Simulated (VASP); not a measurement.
# TaP: input slips in a phonon run and what they do, part 2 of 3

Some phonon runs on TaP get a fault in the input on purpose. Which of them show, and how? The starting structure is a computed structure from the Materials Project.

VASP 6.6.1.

## (2) Reference modes (continued)

Level of this step: LDA; plane waves and PAW (Ta_pv, P) (VASP).

From OUTCAR (step 2):

```text
ion  position               nearest neighbor table
   1  0.749  0.251  0.501-   4 2.50   4 2.50   3 2.51   3 2.51   3 2.51   3 2.51   2 3.25   2 3.25
                             2 3.25   2 3.25
   2  0.499  0.001  0.001-   3 2.50   3 2.50   4 2.51   4 2.51   4 2.51   4 2.51   1 3.25   1 3.25
                             1 3.25   1 3.25
   3  0.167  0.833  0.667-   2 2.50   2 2.50   1 2.51   1 2.51   1 2.51   1 2.51
   4  0.917  0.583  0.167-   1 2.50   1 2.50   2 2.51   2 2.51   2 2.51   2 2.51

  LATTYP: Found a body centered tetragonal cell.
 ALAT       =     3.2932204812
 C/A-ratio  =     3.4100256218

 Subroutine GETGRP returns: Found  8 space group operations
 (whereof  4 operations were pure point group operations)

The static configuration has the point symmetry C_2v.
 The point group associated with its full space group is C_4v.

 Found    102 irreducible k-points:

   k-points           NKPTS =    102   k-points in BZ     NKDIM =    102   number of bands    NBANDS=     22

   dimension x,y,z NGX =    24 NGY =   24 NGZ =   42
   dimension x,y,z NGXF=    48 NGYF=   48 NGZF=   84

   ENCUT  =  450.0 eV  33.07 Ry    5.75 a.u.   5.70  5.70 10.51*2*pi/ulx,y,z

   NELECT =      32.0000    total number of electrons

 k-points in reciprocal lattice and weights: Automatic mesh
   0.00000000  0.00000000  0.00000000       0.001
   0.10000000  0.00000000 -0.00000000       0.008
   0.20000000  0.00000000 -0.00000000       0.008
   0.30000000  0.00000000  0.00000000       0.008
   0.40000000  0.00000000  0.00000000       0.008
   0.50000000  0.00000000 -0.00000000       0.004
   0.10000000  0.10000000  0.00000000       0.004
   0.20000000  0.10000000 -0.00000000       0.016
   0.30000000  0.10000000 -0.00000000       0.016
[...]
-0.10000000  0.10000000  0.40000000       0.004
   0.00000000  0.00000000  0.50000000       0.001

 average (electrostatic) potential at core
       1 -34.9869       2 -34.9869       3 -81.4723       4 -81.4723

  Total        0.0019114      0.0019114     -0.0040639      0.0000000      0.0000000      0.0000000
  in kB        0.0502899      0.0502899     -0.1069205      0.0000000      0.0000000      0.0000000
  external PRESSURE =      -0.0021136 kB  Pullay stress =       0.0000000 kB

  energy-cutoff  :      450.00
  volume of cell :       60.90
      direct lattice vectors                 reciprocal lattice vectors
     0.000000000 -3.293220481  0.000000000     0.000000000 -0.303654130  0.089047463
    -3.293220481  0.000000000  0.000000000    -0.303654130  0.000000000 -0.089047463
     1.646610241 -1.646610241 -5.614983109     0.000000000  0.000000000 -0.178094926

 POSITION                                       TOTAL-FORCE (eV/Angst)
 -----------------------------------------------------------------------------------
      0.00000     -3.29322     -2.81460        -0.000000      0.000000     -0.000223
      0.00000     -1.64661     -0.00710        -0.000000      0.000000     -0.000223
     -1.64661     -1.64661     -3.74368         0.000000     -0.000000      0.000223
     -1.64661     -3.29322     -0.93619         0.000000     -0.000000      0.000223
 -----------------------------------------------------------------------------------
    total drift:                               -0.000005      0.000005     -0.000112

 Eigenvectors and eigenvalues of the dynamical matrix
 ----------------------------------------------------

   1 f  =   12.406286 THz    77.950992 2PiTHz  413.829145 cm-1    51.308252 meV
             X         Y         Z           dx          dy          dz
      0.000000 -3.293220 -2.814596    -0.000000   -0.000000   -0.020245
      0.000000 -1.646610 -0.007104    -0.000000   -0.000000    0.020245
     -1.646610 -1.646610 -3.743682    -0.000000    0.000000   -0.706817
     -1.646610 -3.293220 -0.936191     0.000000   -0.000000    0.706817

   2 f  =   11.256555 THz    70.727022 2PiTHz  375.478263 cm-1    46.553350 meV
             X         Y         Z           dx          dy          dz
      0.000000 -3.293220 -2.814596    -0.000000    0.000000    0.270369
      0.000000 -1.646610 -0.007104    -0.000000   -0.000000    0.270369
     -1.646610 -1.646610 -3.743682    -0.000000   -0.000000   -0.653376
     -1.646610 -3.293220 -0.936191     0.000000    0.000000   -0.653376

   3 f  =   11.061240 THz    69.499819 2PiTHz  368.963245 cm-1    45.745592 meV
             X         Y         Z           dx          dy          dz
      0.000000 -3.293220 -2.814596     0.072133   -0.152794    0.000000
      0.000000 -1.646610 -0.007104     0.176143   -0.062572   -0.000000
     -1.646610 -1.646610 -3.743682     0.120912    0.625388   -0.000000
     -1.646610 -3.293220 -0.936191    -0.720957   -0.104884   -0.000000

   4 f  =   11.061240 THz    69.499819 2PiTHz  368.963245 cm-1    45.745592 meV
             X         Y         Z           dx          dy          dz
      0.000000 -3.293220 -2.814596    -0.062572   -0.176143   -0.000000
      0.000000 -1.646610 -0.007104    -0.152794   -0.072133    0.000000
     -1.646610 -1.646610 -3.743682    -0.104884    0.720957   -0.000000
     -1.646610 -3.293220 -0.936191     0.625388   -0.120912   -0.000000

   5 f  =   10.058488 THz    63.199342 2PiTHz  335.515035 cm-1    41.598544 meV
             X         Y         Z           dx          dy          dz
      0.000000 -3.293220 -2.814596    -0.346560   -0.015631   -0.000000
      0.000000 -1.646610 -0.007104    -0.031201   -0.173625    0.000000
     -1.646610 -1.646610 -3.743682     0.818095    0.047547    0.000000
     -1.646610 -3.293220 -0.936191     0.094906    0.409861    0.000000

   6 f  =   10.058488 THz    63.199342 2PiTHz  335.515035 cm-1    41.598544 meV
             X         Y         Z           dx          dy          dz
      0.000000 -3.293220 -2.814596     0.173625   -0.031201    0.000000
      0.000000 -1.646610 -0.007104     0.015631   -0.346560    0.000000
     -1.646610 -1.646610 -3.743682    -0.409861    0.094906    0.000000
     -1.646610 -3.293220 -0.936191    -0.047547    0.818095    0.000000

   7 f  =    5.693065 THz    35.770580 2PiTHz  189.900194 cm-1    23.544613 meV
             X         Y         Z           dx          dy          dz
      0.000000 -3.293220 -2.814596    -0.000000   -0.000000    0.706817
      0.000000 -1.646610 -0.007104    -0.000000    0.000000   -0.706817
     -1.646610 -1.646610 -3.743682    -0.000000    0.000000   -0.020245
     -1.646610 -3.293220 -0.936191     0.000000    0.000000    0.020245

   8 f  =    4.307256 THz    27.063285 2PiTHz  143.674582 cm-1    17.813370 meV
             X         Y         Z           dx          dy          dz
      0.000000 -3.293220 -2.814596    -0.161974   -0.696169   -0.000000
      0.000000 -1.646610 -0.007104     0.181141    0.622505    0.000000
     -1.646610 -1.646610 -3.743682    -0.063721   -0.066732    0.000000
     -1.646610 -3.293220 -0.936191     0.017364    0.244895    0.000000

   9 f  =    4.307256 THz    27.063285 2PiTHz  143.674582 cm-1    17.813370 meV
             X         Y         Z           dx          dy          dz
      0.000000 -3.293220 -2.814596     0.622505   -0.181141   -0.000000
      0.000000 -1.646610 -0.007104    -0.696169    0.161974    0.000000
     -1.646610 -1.646610 -3.743682     0.244895   -0.017364    0.000000
     -1.646610 -3.293220 -0.936191    -0.066732    0.063721    0.000000

  10 f/i=    0.000263 THz     0.001650 2PiTHz    0.008761 cm-1     0.001086 meV
             X         Y         Z           dx          dy          dz
      0.000000 -3.293220 -2.814596    -0.606966    0.241837    0.000000
      0.000000 -1.646610 -0.007104    -0.607010    0.241819    0.000000
     -1.646610 -1.646610 -3.743682    -0.251137    0.100060    0.000000
     -1.646610 -3.293220 -0.936191    -0.251150    0.100055    0.000000

  11 f/i=    0.000263 THz     0.001650 2PiTHz    0.008761 cm-1     0.001086 meV
             X         Y         Z           dx          dy          dz
      0.000000 -3.293220 -2.814596     0.241819    0.607010    0.000000
      0.000000 -1.646610 -0.007104     0.241837    0.606966    0.000000
     -1.646610 -1.646610 -3.743682     0.100055    0.251150    0.000000
     -1.646610 -3.293220 -0.936191     0.100060    0.251137    0.000000

  12 f/i=    0.000651 THz     0.004090 2PiTHz    0.021711 cm-1     0.002692 meV
             X         Y         Z           dx          dy          dz
      0.000000 -3.293220 -2.814596     0.000000    0.000000   -0.653376
      0.000000 -1.646610 -0.007104     0.000000    0.000000   -0.653376
     -1.646610 -1.646610 -3.743682     0.000000    0.000000   -0.270369
     -1.646610 -3.293220 -0.936191     0.000000    0.000000   -0.270369

 ELASTIC MODULI CONTR FROM IONIC RELAXATION (kBar)
 Direction    XX          YY          ZZ          XY          YZ          ZX
 --------------------------------------------------------------------------------
 XX        -112.6429     36.5835     91.8058      0.0000     -0.0000      0.0000
 YY          36.5835   -112.6429     91.8058      0.0000     -0.0000     -0.0000
 ZZ          91.8058     91.8058   -221.6242      0.0000      0.0000      0.0000
 XY           0.0000      0.0000      0.0000      0.0000      0.0000      0.0000
 YZ          -0.0000     -0.0000      0.0000      0.0000   -596.6046     -0.0000
 ZX           0.0000     -0.0000      0.0000      0.0000     -0.0000   -588.9175
 --------------------------------------------------------------------------------
```

Energies printed during the response cycles are not total energies of the cell.

Reference: the zone-centre modes are B1 (2) 413.8, A1 375.5, E (3) 369.0, E (2) 335.5, B1 (1) 189.9, E (1) 143.7 cm⁻¹.

## (3) Modes with finite displacements, else as the reference

Against step 2 the input has IBRION = 6, NFREE = 2 and POTIM = 0.015 (also changed: NSW).

The input, INCAR:

```
SYSTEM = TaP
PREC = Accurate
ENCUT = 450
EDIFF = 1E-08
NELM = 100
ISMEAR = 0
SIGMA = 0.05
LREAL = .FALSE.
ALGO = Normal
GGA = CA
NBANDS = 22
LASPH = .TRUE.
LORBIT = 11
LWAVE = .FALSE.
LCHARG = .FALSE.
KPAR = 8
IBRION = 6
NFREE = 2
POTIM = 0.015
NSW = 1
ISIF = 2
```

The input, POSCAR:

```
TaP
1.0
    0.0000000000     -3.2932204812      0.0000000000
   -3.2932204812      0.0000000000      0.0000000000
    1.6466102406     -1.6466102406     -5.6149831095
Ta P
2 2
Direct
    0.7493673938      0.2506326062      0.5012652124
    0.4993673938      0.0006326062      0.0012652124
    0.1666345962      0.8333654038      0.6667308076
    0.9166345962      0.5833654038      0.1667308076
```

The input, KPOINTS:

```
Automatic mesh
0
Gamma
10 10 10
0 0 0
```

The projector-augmented-wave data sets are Ta_pv and P (LDA family, release 64).

Run with:

```sh
$ mpirun -np 8 vasp_std
```

The program printed:

```text
[banner, memory and clock lines left out]
running    8 mpi-ranks, on    1 nodes
[...]
[... a notice as in an earlier step ...]

 LDA part: xc-table for (Slater(with rela. corr.)+CA(PZ))
 , standard interpolation
 POSCAR, INCAR and KPOINTS ok, starting setup
[...]
entering main loop
       N       E                     dE             d eps       ncg     rms          rms(c)
[... 14 cycles as in an earlier step ...]
   1 F= -.41872730E+02 E0= -.41872369E+02  d E =-.722787E-03
[... from here on, the cycles between the ionic steps are left out ...]
   2 F= -.41870732E+02 E0= -.41870369E+02  d E =-.725203E-03
   3 F= -.41870733E+02 E0= -.41870370E+02  d E =-.725207E-03
   4 F= -.41871371E+02 E0= -.41871043E+02  d E =-.656449E-03
   5 F= -.41871370E+02 E0= -.41871042E+02  d E =-.656445E-03
   6 F= -.41870591E+02 E0= -.41870224E+02  d E =-.733080E-03
   7 F= -.41870623E+02 E0= -.41870255E+02  d E =-.734894E-03
   8 F= -.41871462E+02 E0= -.41871102E+02  d E =-.718737E-03
   9 F= -.41871462E+02 E0= -.41871102E+02  d E =-.718740E-03
  10 F= -.41871128E+02 E0= -.41870794E+02  d E =-.667751E-03
  11 F= -.41871128E+02 E0= -.41870794E+02  d E =-.667732E-03
  12 F= -.41870879E+02 E0= -.41870513E+02  d E =-.731388E-03
  13 F= -.41870848E+02 E0= -.41870487E+02  d E =-.720957E-03
 Finite differences progress:
  Degree of freedom:   6/  6
  Displacement:        2/  2
  Total:              12/ 12
```

Wall time 5.7 min (8 MPI ranks of Intel Xeon Platinum 8375C at 2.90GHz (Ice Lake), shared host); peak memory 4.2 GiB; 45 min of CPU time.

From OUTCAR (step 3):

```text
  Total       -0.0993330      0.0149147      0.1109434      0.0000000      0.0000000      0.0000000
  in kB       -2.6134501      0.3924055      2.9189187      0.0000000      0.0000000      0.0000000
  external PRESSURE =       0.2326247 kB  Pullay stress =       0.0000000 kB

 POSITION                                       TOTAL-FORCE (eV/Angst)
 -----------------------------------------------------------------------------------
      0.00000     -3.29322     -2.81460         0.000000     -0.000000     -0.095191
      0.00000     -1.64661     -0.00710        -0.000000      0.000000     -0.113494
     -1.64661     -1.64661     -3.75868         0.000000     -0.000000      0.251722
     -1.64661     -3.29322     -0.93619         0.000000     -0.000000     -0.043036
 -----------------------------------------------------------------------------------
    total drift:                               -0.000005      0.000005     -0.000198

  FREE ENERGIE OF THE ION-ELECTRON SYSTEM (eV)
  ---------------------------------------------------
  free  energy   TOTEN  =       -41.8708475964 eV

  energy  without entropy=      -41.8701266393  energy(sigma->0) =      -41.87048712

[... 2 parts as in an earlier step ...]

[... 1 further part left out ...]
[key lines of the parts left out:]
E-fermi :   8.0782
```

The last energy, forces and stress in OUTCAR belong to the last displaced cell, not to that of POSCAR.

With finite displacements, else as the reference the modes are at the top B1 (2) 413.7, A1 375.5 cm⁻¹, at the bottom B1 (1) 189.7, E (1) 143.7 cm⁻¹, with 2 more of the listed ones between; the largest shift is -0.2 cm⁻¹, in B1 (1), from the reference.

## (4) Modes with one-sided displacements

A slip made on purpose: one-sided displacements. Against step 2 the input has IBRION = 6, NFREE = 1 and POTIM = 0.015 (also changed: NELM and NSW).

INCAR: that of step 3 with these lines changed.

```diff
@@ -4,3 +4,3 @@
 EDIFF = 1E-08
-NELM = 100
+NELM = 60
 ISMEAR = 0
@@ -17,3 +17,3 @@
 IBRION = 6
-NFREE = 2
+NFREE = 1
 POTIM = 0.015
```

POSCAR is that of step 3.

KPOINTS is that of step 3.

Run with:

```sh
$ mpirun -np 8 vasp_std
```

The program printed:

```text
[... set-up lines as in an earlier step ...]
 entering main loop
       N       E                     dE             d eps       ncg     rms          rms(c)
[... 14 cycles as in an earlier step ...]
   1 F= -.41872730E+02 E0= -.41872369E+02  d E =-.722787E-03
[...]
2 F= -.41870732E+02 E0= -.41870369E+02  d E =-.725203E-03
[...]
3 F= -.41871371E+02 E0= -.41871043E+02  d E =-.656449E-03
[...]
4 F= -.41870591E+02 E0= -.41870224E+02  d E =-.733080E-03
[...]
5 F= -.41871462E+02 E0= -.41871102E+02  d E =-.718743E-03
[...]
6 F= -.41871128E+02 E0= -.41870794E+02  d E =-.667751E-03
[...]
7 F= -.41870879E+02 E0= -.41870513E+02  d E =-.731389E-03
 Finite differences progress:
  Degree of freedom:   6/  6
  Displacement:        1/  1
  Total:               6/  6
```

The job ended after 2.1 min (8 MPI ranks; peak memory 4.2 GiB; 17 min of CPU time).

From OUTCAR (step 4):

```text
  Total        0.1057020     -0.0004585     -0.1177683      0.0000000      0.0000000      0.0000000
  in kB        2.7810173     -0.0120634     -3.0984822      0.0000000      0.0000000      0.0000000
  external PRESSURE =      -0.1098428 kB  Pullay stress =       0.0000000 kB

 POSITION                                       TOTAL-FORCE (eV/Angst)
 -----------------------------------------------------------------------------------
      0.00000     -3.29322     -2.81460         0.000000     -0.000000      0.094617
      0.00000     -1.64661     -0.00710         0.000000     -0.000000      0.108010
     -1.64661     -1.64661     -3.72868        -0.000000      0.000000     -0.246221
     -1.64661     -3.29322     -0.93619         0.000000     -0.000000      0.043593
 -----------------------------------------------------------------------------------
    total drift:                               -0.000004     -0.000045     -0.000011

  FREE ENERGIE OF THE ION-ELECTRON SYSTEM (eV)
  ---------------------------------------------------
  free  energy   TOTEN  =       -41.8708788603 eV

  energy  without entropy=      -41.8701474718  energy(sigma->0) =      -41.87051317

[... 2 parts as in an earlier step ...]

[... 1 further part left out ...]
[key lines of the parts left out:]
E-fermi :   8.0825
```

With one-sided displacements the modes are at the top B1 (2) 412.0, A1 373.8 cm⁻¹, at the bottom B1 (1) 190.4, E (1) 143.7 cm⁻¹, with 2 more of the listed ones between; the largest shift is -1.7 cm⁻¹, in B1 (2), from finite displacements, else as the reference.

## (5) Modes with a loose electronic threshold

A slip made on purpose: a loose electronic threshold. Against step 2 the input has EDIFF = 1E-04, IBRION = 6, NFREE = 2 and POTIM = 0.015 (also changed: NELM and NSW).

INCAR: that of step 4 with these lines changed.

```diff
@@ -3,3 +3,3 @@
 ENCUT = 450
-EDIFF = 1E-08
+EDIFF = 1E-04
 NELM = 60
@@ -17,3 +17,3 @@
 IBRION = 6
-NFREE = 1
+NFREE = 2
 POTIM = 0.015
```

POSCAR is that of step 4.

KPOINTS is that of step 4.

Run with:

```sh
$ mpirun -np 8 vasp_std
```

The program printed:

```text
[... set-up lines as in an earlier step ...]
 entering main loop
       N       E                     dE             d eps       ncg     rms          rms(c)
[... 9 cycles as in an earlier step ...]
DAV:  10    -0.418727349007E+02    0.59553E-04   -0.36071E-04  4800   0.162E-01
   1 F= -.41872735E+02 E0= -.41872373E+02  d E =-.723580E-03
[... from here on, the cycles between the ionic steps are left out ...]
   2 F= -.41870749E+02 E0= -.41870386E+02  d E =-.725088E-03
   3 F= -.41870732E+02 E0= -.41870370E+02  d E =-.725188E-03
   4 F= -.41871389E+02 E0= -.41871061E+02  d E =-.657292E-03
   5 F= -.41871372E+02 E0= -.41871043E+02  d E =-.657279E-03
   6 F= -.41870658E+02 E0= -.41870292E+02  d E =-.732841E-03
   7 F= -.41870643E+02 E0= -.41870275E+02  d E =-.735806E-03
   8 F= -.41871489E+02 E0= -.41871130E+02  d E =-.718563E-03
   9 F= -.41871461E+02 E0= -.41871102E+02  d E =-.718716E-03
  10 F= -.41871066E+02 E0= -.41870733E+02  d E =-.665794E-03
  11 F= -.41871121E+02 E0= -.41870787E+02  d E =-.667848E-03
  12 F= -.41870606E+02 E0= -.41870240E+02  d E =-.731796E-03
  13 F= -.41870820E+02 E0= -.41870459E+02  d E =-.721331E-03
 Finite differences progress:
  Degree of freedom:   6/  6
  Displacement:        2/  2
  Total:              12/ 12
```

Run time: 2.1 min. Hardware: 8 MPI ranks; peak memory 4.2 GiB; 17 min of CPU time.

From OUTCAR (step 5):

```text
  Total       -0.1026485      0.0095769      0.1191468      0.0000000      0.0000000      0.0000000
  in kB       -2.7006809      0.2519690      3.1347498      0.0000000      0.0000000      0.0000000
  external PRESSURE =       0.2286793 kB  Pullay stress =       0.0000000 kB

 POSITION                                       TOTAL-FORCE (eV/Angst)
 -----------------------------------------------------------------------------------
      0.00000     -3.29322     -2.81460        -0.000000      0.000000     -0.092631
      0.00000     -1.64661     -0.00710         0.000000     -0.000000     -0.113180
     -1.64661     -1.64661     -3.75868        -0.000000      0.000000      0.250488
     -1.64661     -3.29322     -0.93619        -0.000000     -0.000000     -0.044677
 -----------------------------------------------------------------------------------
    total drift:                                0.000020      0.008932      0.003492

  FREE ENERGIE OF THE ION-ELECTRON SYSTEM (eV)
  ---------------------------------------------------
  free  energy   TOTEN  =       -41.8708198513 eV

  energy  without entropy=      -41.8700985200  energy(sigma->0) =      -41.87045919

[... 2 parts as in an earlier step ...]

[... 1 further part left out ...]
[key lines of the parts left out:]
E-fermi :   8.0783
```

With a loose electronic threshold the modes are at the top B1 (2) 412.1, A1 372.5 cm⁻¹, at the bottom B1 (1) 189.8, E (1) 143.8 cm⁻¹, with 2 more of the listed ones between; the largest shift is -3.0 cm⁻¹, in A1, from finite displacements, else as the reference.

[end of part 2 of 3]

[Lines on the potential files, build, host, timing and source positions are cut from VASP's logs without a mark.]

[Logs are printed without paths, hosts, clocks, repeated set-up lines and the standing remarks that a program may print on its own settings, such as how far it seeks lower states.]

[Hosts, paths, dates, database ids (printed as entryN), source tags and the programs' standing remarks are cut or masked in the printed files.]
